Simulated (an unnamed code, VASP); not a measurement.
# Cross-check of Sr (Strontium) between VASP and the unnamed code

One calculation is typed for both programs; each brings its own data sets and cutoff. How far apart do they land?

Method: plane waves, with VASP 6.6.1 beside it; relaxation of cell and atoms at LDA, in the unnamed code.

## Step 1: Starting point

It takes space group Fm-3m (No. 225, cubic). Conventional cell: a = 5.779 Å, b = 5.779 Å, c = 5.779 Å, α = 90.00°, β = 90.00°, γ = 90.00°. Nearest to Sr lie 12 Sr at 4.09 Å.

## Step 2: VASP: relaxation of cell and atoms, LDA

The relaxed volume is the usual yardstick between codes: its relative difference is about their pressure difference at one cell divided by the bulk modulus.

Lines of VASP's logs that name or quote its potential files are left out.

Contents of INCAR:

```
SYSTEM = Sr
PREC = Accurate
ENCUT = 350
EDIFF = 1E-06
NELM = 120
ISMEAR = 0
SIGMA = 0.05
LREAL = .FALSE.
ALGO = Normal
GGA = CA
NBANDS = 11
LORBIT = 11
LWAVE = .FALSE.
LCHARG = .FALSE.
KPAR = 4
IBRION = 2
NSW = 30
ISIF = 3
EDIFFG = -0.02
POTIM = 0.4
```

Contents of POSCAR:

```
Sr
1.0
    0.0000000000      2.8893397087      2.8893397087
    2.8893397087      0.0000000000      2.8893397087
    2.8893397087      2.8893397087      0.0000000000
Sr
1
Direct
    0.0000000000      0.0000000000      0.0000000000
```

Contents of KPOINTS:

```
Automatic mesh
0
Gamma
6 6 6
0 0 0
```

The projector-augmented-wave data sets are Sr_sv (LDA family, release 64).

On the command line:

```console
$ mpirun -np 4 vasp_std
```

Numbers of over 12 decimals in the logs are rounded to 6 here.

Output:

```text
[banner, memory and clock lines left out]
running    4 mpi-ranks, on    1 nodes
 distrk:  each k-point on    1 cores,    4 groups
 distr:  one band on    1 cores,    1 groups

 POSCAR found type information on POSCAR Sr
 POSCAR found :  1 types and       1 ions
 LDA part: xc-table for (Slater(with rela. corr.)+CA(PZ))
 , standard interpolation
 POSCAR, INCAR and KPOINTS ok, starting setup
 FFT: planning ... GRIDC
 FFT: planning ... GRID_SOFT
 FFT: planning ... GRID
 WAVECAR not read
 entering main loop
       N       E                     dE             d eps       ncg     rms          rms(c)
DAV:   1     0.235240751553E+02    0.23524E+02   -0.37900E+03   352   0.574E+02
DAV:   2    -0.844879420360E+00   -0.24369E+02   -0.23831E+02   417   0.126E+02
DAV:   3    -0.183534429634E+01   -0.99046E+00   -0.98276E+00   474   0.184E+01
DAV:   4    -0.187395222890E+01   -0.38608E-01   -0.38575E-01   441   0.413E+00
DAV:   5    -0.187666957256E+01   -0.27173E-02   -0.27173E-02   520   0.749E-01    0.125E+01
DAV:   6    -0.187129149617E+01    0.53781E-02   -0.53658E-03   428   0.810E-01    0.708E+00
DAV:   7    -0.186800973714E+01    0.32818E-02   -0.97661E-03   496   0.991E-01    0.239E-01
DAV:   8    -0.186797968141E+01    0.30056E-04   -0.60229E-04   524   0.138E-01    0.578E-02
DAV:   9    -0.186799973196E+01   -0.20051E-04   -0.40494E-05   479   0.392E-02    0.237E-02
DAV:  10    -0.186800265248E+01   -0.29205E-05   -0.42499E-06   529   0.151E-02    0.797E-03
DAV:  11    -0.186800280075E+01   -0.14827E-06   -0.10810E-07   232   0.300E-03
   1 F= -.18680028E+01 E0= -.18654676E+01  d E =-.186800E+01
 curvature:   0.00 expect dE= 0.000E+00 dE for cont linesearch  0.000E+00
 trial: gam= 0.00000 g(F)=  0.000E+00 g(S)=  0.815E-03 ort = 0.000E+00 (trialstep = 0.100E+01)
 search vector abs. value=  0.815E-03
 bond charge predicted
       N       E                     dE             d eps       ncg     rms          rms(c)
DAV:   1    -0.187468862866E+01   -0.66860E-02   -0.14984E-01   408   0.290E+00    0.540E-01
DAV:   2    -0.187010746415E+01    0.45812E-02   -0.15450E-02   401   0.979E-01    0.252E-01
DAV:   3    -0.186828979961E+01    0.18177E-02   -0.83498E-03   539   0.518E-01    0.218E-01
DAV:   4    -0.186848377057E+01   -0.19397E-03   -0.17770E-04   411   0.106E-01    0.819E-02
DAV:   5    -0.186858365401E+01   -0.99883E-04   -0.27926E-04   505   0.943E-02    0.365E-02
DAV:   6    -0.186860104401E+01   -0.17390E-04   -0.42197E-05   578   0.384E-02    0.750E-03
DAV:   7    -0.186860088080E+01    0.16322E-06   -0.11583E-06   385   0.530E-03
   2 F= -.18686009E+01 E0= -.18661411E+01  d E =-.598080E-03
 trial-energy change:   -0.000598  1 .order   -0.000599   -0.000815   -0.000382
 step:   1.8834(harm=  1.8834)  dis= 0.00000  next Energy=    -1.868771 (dE=-0.768E-03)
 bond charge predicted
       N       E                     dE             d eps       ncg     rms          rms(c)
DAV:   1    -0.187353985122E+01   -0.49388E-02   -0.11678E-01   416   0.255E+00    0.476E-01
DAV:   2    -0.186994111498E+01    0.35987E-02   -0.11952E-02   409   0.859E-01    0.223E-01
DAV:   3    -0.186853293519E+01    0.14082E-02   -0.66544E-03   531   0.460E-01    0.192E-01
DAV:   4    -0.186868240243E+01   -0.14947E-03   -0.14345E-04   397   0.955E-02    0.719E-02
DAV:   5    -0.186876065664E+01   -0.78254E-04   -0.20431E-04   510   0.817E-02    0.326E-02
DAV:   6    -0.186877439318E+01   -0.13737E-04   -0.32279E-05   585   0.337E-02    0.608E-03
DAV:   7    -0.186877430536E+01    0.87812E-07   -0.11466E-06   381   0.496E-03
   3 F= -.18687743E+01 E0= -.18663837E+01  d E =-.771505E-03
 curvature:  -0.94 expect dE=-0.265E-06 dE for cont linesearch -0.265E-06
 trial: gam=-0.01824 g(F)=  0.906E-70 g(S)=  0.282E-06 ort = 0.152E-04 (trialstep = 0.118E+01)
 search vector abs. value=  0.197E-09
 reached required accuracy - stopping structural energy minimisation
```

Parts of OUTCAR (step 2):

```text
ion  position               nearest neighbor table
   1  0.000  0.000  0.000-

  LATTYP: Found a face centered cubic cell.
 ALAT       =     5.7786794174

 Subroutine GETGRP returns: Found 48 space group operations
 (whereof 48 operations were pure point group operations)

The static configuration has the point symmetry O_h .

 Found     16 irreducible k-points:

   k-points           NKPTS =     16   k-points in BZ     NKDIM =     16   number of bands    NBANDS=     11

   dimension x,y,z NGX =    28 NGY =   28 NGZ =   28
   dimension x,y,z NGXF=    56 NGYF=   56 NGZF=   56

   ENCUT  =  350.0 eV  25.72 Ry    5.07 a.u.   6.23  6.23  6.23*2*pi/ulx,y,z

   NELECT =      10.0000    total number of electrons

 k-points in reciprocal lattice and weights: Automatic mesh
   0.00000000  0.00000000  0.00000000       0.005
   0.16666667  0.00000000  0.00000000       0.037
   0.33333333  0.00000000  0.00000000       0.037
   0.50000000  0.00000000  0.00000000       0.019
   0.16666667  0.16666667  0.00000000       0.028
   0.33333333  0.16666667  0.00000000       0.111
   0.50000000  0.16666667  0.00000000       0.111
  -0.33333333  0.16666667  0.00000000       0.111
  -0.16666667  0.16666667  0.00000000       0.056
[...]
-0.33333333  0.33333333  0.16666667       0.111
  -0.33333333  0.50000000  0.16666667       0.056

 average (electrostatic) potential at core
       1 -40.2169

 E-fermi :   1.8395

 k-point     1 :       0.0000    0.0000    0.0000
  band No.  band energies     occupation
      1     -34.4126      2.00000
      2     -16.3682      2.00000
      3     -16.3682      2.00000
      4     -16.3682      2.00000
      5      -2.0125      2.00000
      6       4.1865      0.00000
      7       4.1865      0.00000
      8       4.1865      0.00000
      9       5.8331      0.00000
     10       5.8331      0.00000
    ...

 k-point     2 :       0.1667    0.0000    0.0000
  band No.  band energies     occupation
      1     -34.4065      2.00000
      2     -16.4456      2.00000
      3     -16.3783      2.00000
      4     -16.3783      2.00000
      5      -1.5230      2.00000
      6       3.5701      0.00000
      7       4.3647      0.00000
      8       4.3647      0.00000
      9       5.6382      0.00000
     10       5.6382      0.00000
    ...

 k-point     3 :       0.3333    0.0000    0.0000
  band No.  band energies     occupation
      1     -34.3942      2.00000
      2     -16.5954      2.00000
      3     -16.3984      2.00000
      4     -16.3984      2.00000
      5      -0.3094      2.00000
      6       2.6355      0.00000
      7       4.2129      0.00000
      8       4.2129      0.00000
      9       6.2308      0.00000
     10       6.2308      0.00000
    ...

  Total        0.0015598      0.0015598      0.0015598     -0.0000000      0.0000000      0.0000000
  in kB        0.0508661      0.0508661      0.0508661     -0.0000000      0.0000000      0.0000000
  external PRESSURE =       0.0508661 kB  Pullay stress =       0.0000000 kB

  energy-cutoff  :      350.00
  volume of cell :       49.13
      direct lattice vectors                 reciprocal lattice vectors
    -0.000000000  2.906965026  2.906965026    -0.172000693  0.172000693  0.172000693
     2.906965026 -0.000000000  2.906965026     0.172000693 -0.172000693  0.172000693
     2.906965026  2.906965026  0.000000000     0.172000693  0.172000693 -0.172000693

 POSITION                                       TOTAL-FORCE (eV/Angst)
 -----------------------------------------------------------------------------------
      0.00000      0.00000      0.00000         0.000000      0.000000      0.000000
 -----------------------------------------------------------------------------------
    total drift:                               -0.000000     -0.000000     -0.000000

  FREE ENERGIE OF THE ION-ELECTRON SYSTEM (eV)
  ---------------------------------------------------
  free  energy   TOTEN  =        -1.8687743054 eV

  energy  without entropy=       -1.8639931717  energy(sigma->0) =       -1.86638374

 reached required accuracy - stopping structural energy minimisation

 total charge
# of ion       s       p       d       tot
------------------------------------------
    1        2.075   5.692   0.165   7.932

[... 3 further parts left out ...]
```

The gap is under twice the smearing width, so the edge states are partly filled and the run can't tell a small gap from a semimetal. The run keeps the 48 symmetry operations of its start, so it cannot find a distortion of lower symmetry.

## Step 3: unnamed code: relaxation of cell and atoms, LDA

The unnamed code runs on its default PAW (the set named soft_2) files.

The same cell, functional (in two slightly different forms), mesh and smearing now go to the unnamed code, which takes its cutoff from its data sets.

Contents of input.yaml:

```yaml
crystal:
  lattice:
    - [0.0, 2.8893397087, 2.8893397087]
    - [2.8893397087, 0.0, 2.8893397087]
    - [2.8893397087, 2.8893397087, 0.0]
  atoms:
    - { symbol: Sr, position: [0.0, 0.0, 0.0] }
hamiltonian:
  xc: lda
  pseudopotentials: { kind: paw }
kpoints:
  mp_grid: { grid: [6, 6, 6] }
scf:
  occupations: { method: gaussian, width: 0.05 }
relax:
  f_tol: 0.01
  max_steps: 60
  cell: { stress_tol: 0.05 }
output:
  forces: true
  stress: true
  write_density: true
  write_potential: true
  elf: true
  volumetric_format: npy
```

On the command line:

```console
$ dft run input.yaml --threads 4 --pin off --max-ram 9216MiB --backend cpu --events-out ev --progress --plain --runs-dir out
```

Output:

```text
Engine: dft, aarch64-unknown-linux-gnu
Pseudopotentials: kind: paw
Pseudopotential: Sr, paw, valence charge 10, recommended cutoff 420 eV (normal), Sr.paw
Functional definition: SPW92
  exchange = slater_x
  correlation = pw_c
Crystal: 1 atoms, lattice volume = 48.242 Å³
Basis set: ecut = 420 eV, 941 PW (Γ)
Bands: 9, of which v1, the nominal top of the filled ones, is band 5 counted from 1 (4 counted from 0)
Symmetry: 48 space group operations
Space group: Fm-3m (ITA 225), of the structure as read, at distance tolerance 3.6e-5 Å
k-points: 16 of 216
Non-local potential: Sr, projectors of the file, l = 0: 3, l = 1: 2, l = 2: 2
PAW form: soft (Blöchl's): semilocal exchange-correlation on the pseudo side does not see the compensation charge
PAW frozen core: Sr, regenerated for the run's functional, and the local potential with it (the file was generated under x = pbe(κ = 0.804, μ = 0.219515), c = pbe(β = 0.066725))
PAW one-centre angular grid: Sr, 110 points (default); XC on 64 Gauss nodes
Initial density: superposition of atomic densities (neutral atoms: chi_scale 0, normalization atom), corrected by the library's trained network
Initial wavefunctions: pseudopotential atomic-orbital guess
Functional: x = slater, c = lda
SCF iter   1: F=—  HF=-3444.288823 eV  |F-HF|=—  |Δ(HF+E_count)|=         —  Δρ=3.76e-3  dr2=3.36e-3  ethr=1.77e-3  ⟨swp⟩=6.4  Hψ=1251  notcnv=0
preconditioner: auto → none  [insulator: Δε(μ)=0.051 eV  Ē_g=3.653 eV  σ=0.050 eV  W_gap=0.53  n_scr=8 (ndim 8)  ℏωp=7.6 eV  f_vac=0.000  D(μ)=3.87/eV (n_scr^D=58)  ε∞_Penn≈5.3]
SCF iter   2: F=—  HF=-3444.288843 eV  |F-HF|=—  |Δ(HF+E_count)|=   2.00e-5  Δρ=1.63e-3  dr2=6.66e-4  ethr=3.36e-5  ⟨swp⟩=2.6  Hψ=336  notcnv=0
SCF iter   3: F=—  HF=-3444.288850 eV  |F-HF|=—  |Δ(HF+E_count)|=   6.60e-6  Δρ=1.42e-4  dr2=5.32e-6  ethr=6.66e-6  ⟨swp⟩=1.1  Hψ=146  notcnv=0
SCF iter   4: F=—  HF=-3444.288851 eV  |F-HF|=—  |Δ(HF+E_count)|=   5.57e-7  Δρ=3.40e-5  dr2=6.93e-7  ethr=5.32e-8  ⟨swp⟩=2.0  Hψ=225  notcnv=0
iter 5 did not close the SCF: its close was put off for the readings that it lacked (scf_convergence_deferred on its scf_iter line)
SCF iter   5: F=-3444.288850 eV  HF=-3444.288850 eV  |F-HF|=7.73e-10  |Δ(HF+E_count)|=   3.07e-7  Δρ=4.82e-6  dr2=4.30e-9  ethr=6.93e-9  ⟨swp⟩=2.1  Hψ=220  notcnv=0
SCF iter   6: F=-3444.288850 eV  HF=-3444.288850 eV  |F-HF|=5.28e-10  |Δ(HF+E_count)|=  1.09e-10  Δρ=1.30e-6  dr2=7.08e-10  ethr=4.30e-11  ⟨swp⟩=5.9  Hψ=764  notcnv=0
SCF 1 converged in 6 iterations: F = -3444.288850 eV  dr2 = 7.08e-10
  greatest PAW one-centre occupation: 0.988 electrons in one spin orbital (limit 2), on the Sr atom at site 0 (counted from 0), in its partial waves of l = 0
relax step   1: F+E_penalty+E_count = -3444.28885023 eV  Δ(F+E_penalty+E_count) = +0.000e0 eV  max|allowed force component| = 0.000e0 eV/Å  Δτ_max = 0.0000 Å  P = +0.286 GPa  Ω = 48.242 Å³  (6 SCF iters, dr2 threshold 1.00e-7 eV, accepted)
[...]
relax step   2: F+E_penalty+E_count = -3444.28936821 eV  Δ(F+E_penalty+E_count) = -5.180e-4 eV  max|allowed force component| = 0.000e0 eV/Å  Δτ_max = 0.0000 Å  P = +0.171 GPa  Ω = 48.610 Å³  energy of the carried Pulay correction = -5.502e-6 eV  (3 SCF iters, dr2 threshold 1.00e-7 eV, accepted)
[...]
relax step   3: F+E_penalty+E_count = -3444.28966194 eV  Δ(F+E_penalty+E_count) = -2.937e-4 eV  max|allowed force component| = 0.000e0 eV/Å  Δτ_max = 0.0000 Å  P = +0.004 GPa  Ω = 49.168 Å³  energy of the carried Pulay correction = -1.377e-5 eV  (3 SCF iters, dr2 threshold 7.31e-8 eV, accepted)
[...]
relax step   4: F+E_penalty+E_count = -3444.28967557 eV  Δ(F+E_penalty+E_count) = -1.362e-5 eV  max|allowed force component| = 0.000e0 eV/Å  Δτ_max = 0.0000 Å  P = +0.004 GPa  Ω = 49.168 Å³  stress off target by 3.82e-3 GPa  SCF on the basis re-selected at this cell (its energy is not comparable with the rows above)  (4 SCF iters)
basis re-selected at this cell: Δ(F+E_penalty+E_count) = -1.362e-5 eV, ΔP = +0.000 GPa vs the last step (what re-selecting the basis moved, of the pressure what is left beyond the Pulay correction that the steps carried, after the strain that the cell walked since its last selection, with what the two solves' SCF thresholds leave and, on support functions, any second-order correction that the steps lacked; it is no measure of the basis error at this ecutwfc). This SCF's stress stands 3.82e-3 GPa from its target on what of the cell is left free (relax.cell.stress_tol is 5.00e-2 GPa) and its largest allowed force component is 0.00e0 eV/Å (relax.f_tol is 1.00e-2 eV/Å): [rest of the remark cut]
SCF converged after 4 iterations
Free energy (F): -3444.289676 eV
Harris-Foulkes:  -3444.289676 eV  (|F-HF|=4.55e-13)
Internal energy: -3444.284940 eV  (E = F + TS)
E sigma→0 (E₀):  -3444.287308 eV
Entropy (-TS):   -0.004735 eV (-4.735 meV/atom)
Fermi energy:    5.686199 eV
--- Per-component energies (eV) ---
  E_band       = -128.274456
  E_kinetic    = 242.492642
  E_local      = -744.342215  (includes V_loc(G=0)·N_el)
  E_nonlocal   = 207.145524
  E_hartree    = 184.551860
  E_xc         = -169.596411
  E_vxc        = -159.213314  (∫ρ·V_xc dr)
  E_paw        = -2597.197891  (= ΣΔE_a)
  E_vpaw       = -43.460805  (= ΣTr[D̂ρ^β])
  E_aug_tail   = -0.000002  (compensation charges beyond the density's cutoff)
  E_ewald      = -567.632583
  E_core_change = 0.294135  (= ΣΔE_core)
  E_smearing   = -0.004735  (= −TS)
  E_closure    = -0.000000  (closes the sum)
  Σ components = -3444.289676   (vs F -3444.289676, Δ=0.00e0)
--- Forces (eV/Å), atoms counted from 1 ---
  atom   1  Sr     0.00000000    -0.00000000    -0.00000000
  max |Σ_I F_I| component: 2.47e-32 eV/Å
--- Stress (GPa, compression-positive) ---
        0.003823       0.000000      -0.000000
        0.000000       0.003823       0.000000
       -0.000000       0.000000       0.003823
  P = ⅓ Tr σ = 0.0038 GPa (0.038 kbar)
--- Band table (eV; the first three rows and the last of 16) ---
  k-point 0: bands = ["-30.6368", "-12.5184", "-12.5184", "-12.5184", "1.8297", "8.0495", "8.0495", "8.0495", "9.6982"]
  k-point 1: bands = ["-30.6308", "-12.5954", "-12.5284", "-12.5284", "2.3184", "7.4257", "8.2259", "8.2259", "9.4992"]
  k-point 2: bands = ["-30.6187", "-12.7447", "-12.5484", "-12.5484", "3.5324", "6.4819", "8.0744", "8.0744", "10.0891"]
  k-point 15: bands = ["-30.6047", "-12.7560", "-12.6697", "-12.6285", "5.3995", "6.0923", "6.6503", "8.6463", "11.2481"]
--- Relaxed structure (3 steps of the walk, 3 accepted, 1 SCFs on fresh bases) ---
  F+E_penalty+E_count = -3444.28967557 eV   max|allowed force component| = 0.000e0 eV/Å   (the final SCF, on the basis selected at the relaxed cell)
  cell:  # Å, volume = 49.1680 Å³
    - [0, 2.907708, 2.907708]
    - [2.907708, 0, 2.907708]
    - [2.907708, 2.907708, 0]
  atoms:
    - { symbol: Sr, position: [0.0, 0.0, 0.0] }
```

Run time: 0.67 s. Hardware: 4 threads of Arm Neoverse V2, shared host; peak memory 0.28 GiB; 1.8 s of CPU time.

## Step 4: Side by side

Known differences besides the PAW data sets themselves: the two LDA forms differ slightly; both relaxations stop at a tolerance, which leaves soft axes loose, and VASP keeps its plane-wave basis; the cutoff is 420 eV in the unnamed code and 350 eV in VASP; the unnamed code makes its cores anew for this functional, VASP keeps those of its LDA data sets; the unnamed code adds a Pulay correction to the stress that steers its cell, VASP none. Total energies have different zeros and are not compared.

The two programs side by side:

| quantity | unnamed code | VASP | difference |
| --- | --- | --- | --- |
| volume (Å³) | 49.17 | 49.13 | +0.08 % |
| edge a after relaxation, in the typed setting (Å) | 4.112 | 4.111 | +0.02 % |

The walks stopped with 0.00 GPa left in the unnamed code and 0.01 GPa in VASP; each walk ends within a tolerance, so the volume difference is uncertain by about these residues over the bulk modulus, most in soft cells.

## Step 5: Summary of results

| Property | Result |
| --- | --- |
| difference in volume (relaxation of cell and atoms, LDA) | 0.077 % |

In words: The difference in volume is 0.077 % (relaxation of cell and atoms, LDA), within the 1.2 % picked in this series as the mark of a large difference, as far as the stopping tolerances let one tell. How closely two codes agree says nothing of how well the functional describes the real material.

[Lines on the potential files, build, host, timing and source positions are cut from VASP's logs without a mark.]

[Logs are printed without paths, hosts, clocks, repeated set-up lines and the standing remarks that a program may print on its own settings, such as how far it seeks lower states.]

[Hosts, paths, dates, database ids (printed as entryN), source tags and the programs' standing remarks are cut or masked in the printed files.]
